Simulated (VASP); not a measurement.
# YSe (I4/mmm) in VASP: notebook

One crystal, YSe, is run at these levels: PBE; tasks: single point.

Everything below comes from runs of VASP 6.6.1. Logs are shortened: lines on timing, memory, paths and dates and some standing lists are left out, and cuts for length are marked.

## Step 1: Starting point

Symmetry: I4/mmm, No. 139, tetragonal system. The conventional cell has a = 3.622 Å, b = 3.622 Å, c = 7.244 Å, α = 90.00°, β = 90.00°, γ = 90.00°. Y (site symmetry 4/mmm) has 4 Se at 2.56 Å as nearest neighbours. Se (site symmetry 4/mmm) has 4 Y at 2.56 Å as nearest neighbours.

## Step 2: Single point, PBE

File INCAR:

```
PREC = Accurate
ENCUT = 520
EDIFF = 1E-7
ISMEAR = 0
SIGMA = 0.15
LREAL = F
LASPH = T
NELM = 100
ALGO = Fast
ISIF = 2
LWAVE = F
LCHARG = F
GGA = PE
NBANDS = 16
```

File KPOINTS:

```
regular mesh
0
Gamma
  16 16 16
```

File POSCAR:

```
YSe
1.0
    0.0000000000      2.5614627578      3.6219083396
    2.5614627578      0.0000000000      3.6219083396
    2.5614627578      2.5614627578      0.0000000000
Y Se
1 1
Direct
    0.0000000000      0.0000000000      0.0000000000
    0.5000000000      0.5000000000      0.5000000000
```

Potentials or basis: VASP PAW PBE potentials, release 64 (Y_sv, Se).

Started as:

```bash
> cat potpaw_PBE.64/Y_sv/POTCAR potpaw_PBE.64/Se/POTCAR > POTCAR
> mpirun -np 1 vasp_std > vasp.out
```

OUTCAR:

```text
PREC = Accurate
   ENCUT = 520
   EDIFF = 1E-7
   ISMEAR = 0
   LREAL = F
   LASPH = T
   NELM = 100
   ISIF = 2
   GGA = PE

 ion  position               nearest neighbor table
   1  0.000  0.000  0.000-   2 2.56   2 2.56   2 2.56   2 2.56
   2  0.500  0.500  0.500-   1 2.56   1 2.56   1 2.56   1 2.56

  LATTYP: Found a body centered tetragonal cell.
 ALAT       =     3.6224553716
 C/A-ratio  =     1.9996979772

  Lattice vectors:

 A1 = (  -2.5614627578,   0.0000000000,   3.6219083396)
 A2 = (   2.5614627578,   0.0000000000,   3.6219083396)
 A3 = (   0.0000000000,   2.5614627578,  -3.6219083396)

Analysis of symmetry for initial positions (statically):
=====================================================================
 Subroutine PRICEL returns:
 Original cell was already a primitive cell.

 Routine SETGRP: Setting up the symmetry group for a
 body centered tetragonal supercell.

 Subroutine GETGRP returns: Found 16 space group operations
 (whereof 16 operations were pure point group operations)
 out of a pool of 16 trial point group operations.

The static configuration has the point symmetry D_4h.

Analysis of symmetry for dynamics (positions and initial velocities):
=====================================================================
 Subroutine PRICEL returns:
 Original cell was already a primitive cell.

 Routine SETGRP: Setting up the symmetry group for a
 body centered tetragonal supercell.

 Subroutine GETGRP returns: Found 16 space group operations
 (whereof 16 operations were pure point group operations)
 out of a pool of 16 trial point group operations.

The dynamic configuration has the point symmetry D_4h.

 Subroutine INISYM returns: Found 16 space group operations
 (whereof 16 operations are pure point group operations),
 and found     1 'primitive' translations

----------------------------------------------------------------------------------------

                                     Primitive cell

  volume of cell :      47.5273

  direct lattice vectors                    reciprocal lattice vectors
     0.000000000  2.561462758  3.621908340    -0.195200964  0.195200964  0.138048772
     2.561462758  0.000000000  3.621908340     0.195200964 -0.195200964  0.138048772
     2.561462758  2.561462758  0.000000000     0.195200964  0.195200964 -0.138048772

  length of vectors
     4.436137000  4.436137000  3.622455372     0.308649148  0.308649148  0.308649148

  position of ions in fractional coordinates (direct lattice)
     0.000000000  0.000000000  0.000000000
     0.500000000  0.500000000  0.500000000

  ion indices of the primitive-cell ions
   primitive index   ion index
                 1           1
                 2           2

----------------------------------------------------------------------------------------

 KPOINTS: regular mesh

Automatic generation of k-mesh.
 Grid dimensions read from file:
 generate k-points for:   16   16   16

 Generating k-lattice:

  Cartesian coordinates                     Fractional coordinates (reciprocal lattice)
    -0.012200060  0.012200060  0.008628048     0.062500000  0.000000000  0.000000000
     0.012200060 -0.012200060  0.008628048     0.000000000  0.062500000  0.000000000
     0.012200060  0.012200060 -0.008628048     0.000000000  0.000000000  0.062500000

  Length of vectors
     0.019290572  0.019290572  0.019290572

  Shift w.r.t. Gamma in fractional coordinates (k-lattice)
     0.000000000  0.000000000  0.000000000

 Subroutine IBZKPT returns following result:
 ===========================================

 Found    349 irreducible k-points:

 Following reciprocal coordinates:
            Coordinates               Weight
  0.000000  0.000000  0.000000      1.000000
  0.062500  0.000000  0.000000      8.000000
  0.125000  0.000000  0.000000      8.000000
  0.187500  0.000000  0.000000      8.000000
  0.250000  0.000000  0.000000      8.000000
  0.312500  0.000000  0.000000      8.000000
[... 16 lines left out ...]
 -0.125000  0.062500  0.000000      8.000000
 -0.062500  0.062500  0.000000      4.000000
 [... further k-points ...]
   k-points           NKPTS =    349   k-points in BZ     NKDIM =    349   number of bands    NBANDS=     16
   number of dos      NEDOS =    301   number of ions     NIONS =      2
   total plane-waves  NPLWV =  36288
   dimension x,y,z NGX =    36 NGY =   36 NGZ =   28
   dimension x,y,z NGXF=    72 NGYF=   72 NGZF=   56
   ions per type =               1   1
   NGX,Y,Z   is equivalent  to a cutoff of  13.49, 13.49, 12.85 a.u.
   NGXF,Y,Z  is equivalent  to a cutoff of  26.98, 26.98, 25.70 a.u.
 SYSTEM =  unknown system
   PREC   = accura    normal or accurate (medium, high low for compatibility)
   ISTART =      0    job   : 0-new  1-cont  2-samecut
   ICHARG =      2    charge: 1-file 2-atom 10-const
   ISPIN  =      1    spin polarized calculation?
   LNONCOLLINEAR =      F non collinear calculations
   LSORBIT =      F    spin-orbit coupling
   LASPH  =      T    aspherical Exc in radial PAW
   ENCUT  =  520.0 eV  38.22 Ry    6.18 a.u.   8.25  8.25  6.74*2*pi/ulx,y,z
   NELM   =    100;   NELMIN=  2; NELMDL= -5     # of ELM steps
   EDIFF  = 0.1E-06   stopping-criterion for ELM
   LREAL  =      F    real-space projection
   EDIFFG = 0.1E-05   stopping-criterion for IOM
   NSW    =      0    number of steps for IOM
   IBRION =     -1    ionic relax: 0-MD 1-quasi-New 2-CG
   NFREE  =      0    steps in history (QN), initial steepest desc. (CG)
   ISIF   =      2    stress and relaxation
   ISYM   =      2    0-nonsym 1-usesym 2-fastsym
   POTIM  = 0.5000    time-step for ionic-motion
   TEBEG  =    0.0;   TEEND  =   0.0 temperature during run
   PSTRESS=    0.0 pullay stress
   NELECT =      17.0000    total number of electrons
   NUPDOWN=      -1.0000    fix difference up-down
   EMIN   =  10.00;   EMAX   =-10.00  energy-range for DOS
   EFERMI =   0.00;   METHOD = LEGACY
   ISMEAR =     0;   SIGMA  =   0.15  broadening in eV -4-tet -1-fermi 0-gaus
   EFERMI_NEDOS =   21; number of points for ismear=-14 and -15
   IALGO  =     68    algorithm
   IMIX   =      4    mixing-type and parameters
     AMIX     =   0.40;   BMIX     =  1.00
     AMIX_MAG =   1.60;   BMIX_MAG =  1.00
  volume/ion in A,a.u.               =      23.76       160.37
  Fermi-wavevector in a.u.,A,eV,Ry     =   1.162099  2.196050 18.374329  1.350475
  Thomas-Fermi vector in A             =   2.298664
   LORBIT       =      0    0 simple, 1 ext, 2 COOP (PROOUT), +10 PAW based schemes
   GGA     = PE    functional components
   LHFCALC =     F    Hartree Fock is set to
   AEXX    =    0.0000 exact exchange contribution
   IVDW    =     0    specifies the selected vdW correction
   LEPSILON=     F    determine dielectric tensor
   LRPA    =     F    only Hartree local field effects (RPA)
 non-spin polarized calculation
 RMM-DIIS sequential band-by-band and
 Gauss-broadening in eV      SIGMA  =   0.15
  energy-cutoff  :      520.00
  volume of cell :       47.53
 maximum number of plane-waves:      1313
 NGX is ok and might be reduce to    36
   NGX = 17   NGY = 17   NGZ = 13

 number of electron      17.0000001 magnetization

 Free energy of the ion-electron system (eV)
  ---------------------------------------------------
  ext. energy  EPLUGINS =         0.00000000
  ---------------------------------------------------
  free energy    TOTEN  =       -11.94870626 eV

  energy without entropy =      -11.93731468  energy(sigma->0) =      -11.94301047

 E-fermi :   5.6685     XC(G=0):  -9.9934

 val. band max:        5.6682281957   @ k =  -0.3125   0.1875   0.4375
 cond. band min:       5.6890412219   @ k =  -0.3125   0.1250   0.3125
 fundamental gap:      0.0208130261
 Fermi energy:         5.6685202455

 k-point     1 :       0.0000    0.0000    0.0000
  band No.  band energies     occupation
      1     -37.4830      2.00000
      2     -17.5523      2.00000
      3     -17.5523      2.00000
      4     -17.5519      2.00000
      5      -9.6004      2.00000
      6       2.2716      2.00000
[... 8 lines left out ...]
     15      12.8135      0.00000
     16      15.8050      0.00000

 k-point     2 :       0.0625    0.0000    0.0000
  band No.  band energies     occupation
      1     -37.4818      2.00000
      2     -17.5774      2.00000
      3     -17.5521      2.00000
      4     -17.5493      2.00000
      5      -9.5433      2.00000
      6       2.1415      2.00000
[... 8 lines left out ...]
     15      12.9730      0.00000
     16      15.2276      0.00000

 k-point     3 :       0.1250    0.0000    0.0000
  band No.  band energies     occupation
      1     -37.4784      2.00000
      2     -17.6475      2.00000
      3     -17.5527      2.00000
      4     -17.5405      2.00000
      5      -9.3789      2.00000
      6       1.8053      2.00000
[... 8 lines left out ...]
     15      13.2896      0.00000
     16      14.3889      0.00000

 k-point     4 :       0.1875    0.0000    0.0000
  band No.  band energies     occupation
      1     -37.4734      2.00000
      2     -17.7492      2.00000
      3     -17.5536      2.00000
      4     -17.5274      2.00000
      5      -9.1274      2.00000
      6       1.1972      2.00000
[... 8 lines left out ...]
     15      12.9004      0.00000
     16      14.5032      0.00000
[... 324 lines left out ...]
 k-point    22 :      -0.1875    0.0625    0.0000
  band No.  band energies     occupation
      1     -37.4678      2.00000
      2     -17.8625      2.00000
      3     -17.5478      2.00000
      4     -17.5105      2.00000
      5      -8.8439      2.00000
      6       0.5566      2.00000
[... 8 lines left out ...]
     15      12.5833      0.00000
     16      15.2992      0.00000

 k-point    23 :      -0.1250    0.0625    0.0000
  band No.  band energies     occupation
      1     -37.4737      2.00000
      2     -17.7475      2.00000
      3     -17.5480      2.00000
      4     -17.5264      2.00000
      5      -9.1463      2.00000
      6       1.3296      2.00000
[... 8 lines left out ...]
     15      13.1010      0.00000
     16      14.6881      0.00000

 k-point    24 :      -0.0625    0.0625    0.0000
  band No.  band energies     occupation
      1     -37.4786      2.00000
      2     -17.6465      2.00000
      3     -17.5495      2.00000
      4     -17.5399      2.00000
      5      -9.3892      2.00000
      6       2.0859      2.00000
[... 8 lines left out ...]
     15      13.2455      0.00000
     16      14.7338      0.00000

 [... further k-points ...]

------------------------ aborting loop because EDIFF is reached ----------------------------------------

  FORCE on cell =-STRESS in cart. coord.  units (eV):
  Direction    XX          YY          ZZ          XY          YZ          ZX
  --------------------------------------------------------------------------------------
  -------------------------------------------------------------------------------------
  Total       11.0723193     11.0723193     -2.0478269      0.0000000     -0.0000000     -0.0000000
  in kB      373.2550056    373.2550056    -69.0335614      0.0000000     -0.0000000     -0.0000000
  external PRESSURE =     225.8254833 kB  Pullay stress =       0.0000000 kB

 VOLUME and BASIS-vectors are now :
 -----------------------------------------------------------------------------
  energy-cutoff  :      520.00
  volume of cell :       47.53
      direct lattice vectors                 reciprocal lattice vectors
     0.000000000  2.561462758  3.621908340    -0.195200964  0.195200964  0.138048772
     2.561462758  0.000000000  3.621908340     0.195200964 -0.195200964  0.138048772
     2.561462758  2.561462758  0.000000000     0.195200964  0.195200964 -0.138048772

 POSITION                                       TOTAL-FORCE (eV/Angst)
 -----------------------------------------------------------------------------------
      0.00000      0.00000      0.00000         0.000000      0.000000      0.000000
      2.56146      2.56146      3.62191         0.000000      0.000000     -0.000000
 -----------------------------------------------------------------------------------
    total drift:                               -0.000000      0.000000      0.000000

  FREE ENERGIE OF THE ION-ELECTRON SYSTEM (eV)
  ---------------------------------------------------
  free  energy   TOTEN  =       -11.9487062566 eV

  energy  without entropy=      -11.9373146774  energy(sigma->0) =      -11.94301047
```

Run time: 4.8 min. Hardware: 1 thread of Intel Xeon Platinum 8375C at 2.90GHz (Ice Lake), shared host; peak memory 0.45 GiB.

Results:

* Free energy: -11.9487 eV
* Pressure: 22.6 GPa
* Band gap on the k mesh: none (metal or under the smearing width)

Stress tensor (GPa, compression positive):
```
37.33  0.00  0.00
 0.00 37.33  0.00
 0.00  0.00 -6.90
```

Caveat: so large a pressure means that the cell lies far from this level's equilibrium, or that cutoff or potentials fall short.

## Step 3: Single point, PBE

File INCAR:

```
ALGO     = Fast           # electronic algorithm
EDIFF    = 1E-7           # SCF threshold, eV
ENCUT    = 520            # plane-wave cutoff, eV
GGA      = PE             # functional
ISIF     = 2              # what is computed and relaxed
ISMEAR   = 0              # smearing method
LASPH    = True           # aspherical terms in the spheres
LCHARG   = False          # write CHGCAR
LREAL    = False          # projectors in reciprocal space
LWAVE    = False          # write WAVECAR
NBANDS   = 16             # bands
NELM     = 100            # most SCF steps
PREC     = Accurate       # precision mode
SIGMA    = 0.15           # smearing width, eV
```

File KPOINTS:

```
k-points
0
Gamma
  16 16 16
```

File POSCAR:

```
YSe
1.0
    0.0000000000      3.0350431769      2.5797867004
    3.0350431769      0.0000000000      2.5797867004
    3.0350431769      3.0350431769      0.0000000000
Y Se
1 1
Direct
    0.0000000000      0.0000000000      0.0000000000
    0.5000000000      0.5000000000      0.5000000000
```

Potentials or basis: VASP PAW PBE potentials, release 64 (Y_sv, Se).

Started as:

```bash
> cat potpaw_PBE.64/Y_sv/POTCAR potpaw_PBE.64/Se/POTCAR > POTCAR
> mpirun -np 1 vasp_std > vasp.out
```

OUTCAR:

```text
EDIFF = 1E-7
   ENCUT = 520
   GGA = PE
   ISIF = 2
   ISMEAR = 0
   LASPH = True
   LREAL = False
   NELM = 100
   PREC = Accurate

 ion  position               nearest neighbor table
   1  0.000  0.000  0.000-   2 2.58   2 2.58   2 3.04   2 3.04   2 3.04   2 3.04
   2  0.500  0.500  0.500-   1 2.58   1 2.58   1 3.04   1 3.04   1 3.04   1 3.04

  LATTYP: Found a body centered tetragonal cell.
 ALAT       =     4.2921992232
 C/A-ratio  =     1.2020815280

[... 647 lines left out ...]

------------------------ aborting loop because EDIFF is reached ----------------------------------------

  FORCE on cell =-STRESS in cart. coord.  units (eV):
  Direction    XX          YY          ZZ          XY          YZ          ZX
  --------------------------------------------------------------------------------------
  -------------------------------------------------------------------------------------
  Total       -1.6574086     -1.6574086     10.2127229      0.0000000     -0.0000000      0.0000000
  in kB      -55.8723104    -55.8723104    344.2774590      0.0000000     -0.0000000      0.0000000
  external PRESSURE =      77.5109460 kB  Pullay stress =       0.0000000 kB

 VOLUME and BASIS-vectors are now :
 -----------------------------------------------------------------------------
  energy-cutoff  :      520.00
  volume of cell :       47.53
      direct lattice vectors                 reciprocal lattice vectors
     0.000000000  3.035043177  2.579786700    -0.164742302  0.164742302  0.193814473
     3.035043177  0.000000000  2.579786700     0.164742302 -0.164742302  0.193814473
     3.035043177  3.035043177  0.000000000     0.164742302  0.164742302 -0.193814473

 POSITION                                       TOTAL-FORCE (eV/Angst)
 -----------------------------------------------------------------------------------
      0.00000      0.00000      0.00000         0.000000     -0.000000      0.000000
      3.03504      3.03504      2.57979        -0.000000      0.000000      0.000000
 -----------------------------------------------------------------------------------
    total drift:                               -0.000000      0.000000      0.000000

  FREE ENERGIE OF THE ION-ELECTRON SYSTEM (eV)
  ---------------------------------------------------
  free  energy   TOTEN  =       -12.9144464806 eV

  energy  without entropy=      -12.9029331758  energy(sigma->0) =      -12.90868983
```

stdout:

```text
POSCAR found type information on POSCAR Y Se
 POSCAR found :  2 types and       2 ions
 scaLAPACK will be used
[... 22 lines left out ...]
 num prob  num prob  num prob  num prob  num prob  num prob  num prob  num prob  num prob  num prob  num prob  num prob  num prob  num prob  num prob  num prob  num prob  num prob WARNING in EDDRMM: call to ZHEGV failed, returncode =   6  3      9
 num prob  num prob  num prob  num prob  num prob  num prob  num prob  num prob  num prob  num prob  num prob  num prob  num prob  num prob  num prob  num prob  num prob  num prob  num prob  num prob  num prob  num prob  num prob  num prob  num prob  num prob  num prob  num prob  num prob  num prob  num prob WARNING in EDDRMM: call to ZHEGV failed, returncode =   6  3      6
 num prob  num prob  num prob  num prob  num prob  num prob  num prob  num prob  num prob  num prob RMM:  18    -0.129144464806E+02   -0.36476E-07   -0.23595E-07 10504   0.203E-03
```

Run time: 4.5 min. Hardware: 1 thread of Intel Xeon Platinum 8375C at 2.90GHz (Ice Lake), shared host; peak memory 0.43 GiB.

What came out:

```yaml
Free_energy: -12.9144 eV
Pressure: 7.8 GPa
Band_gap_on_the_k_mesh: none (metal or under the smearing width)
```

Levels at points of the mesh, in eV from the Fermi level:
| k point | band 5 | band 6 | band 7 | band 8 | band 9 | band 10 | band 11 | band 12 | band 13 | band 14 |
| --- | --- | --- | --- | --- | --- | --- | --- | --- | --- | --- |
| (0.00, 0.00, 0.00) | -15.20 | -3.13 | -3.13 | -2.59 | -0.69 | -0.54 | -0.54 | 0.19 | 0.80 | 2.73 |
| (0.50, 0.00, 0.00) | -13.96 | -6.84 | -5.02 | -4.94 | 1.62 | 1.97 | 2.77 | 2.80 | 4.80 | 4.81 |
| (0.50, 0.50, 0.00) | -14.56 | -4.63 | -4.29 | -4.29 | -2.12 | 2.12 | 2.54 | 2.85 | 2.85 | 4.03 |
| (0.50, 0.00, 0.50) | -14.68 | -5.66 | -3.65 | -3.38 | -2.01 | 0.95 | 2.74 | 3.16 | 3.25 | 3.75 |
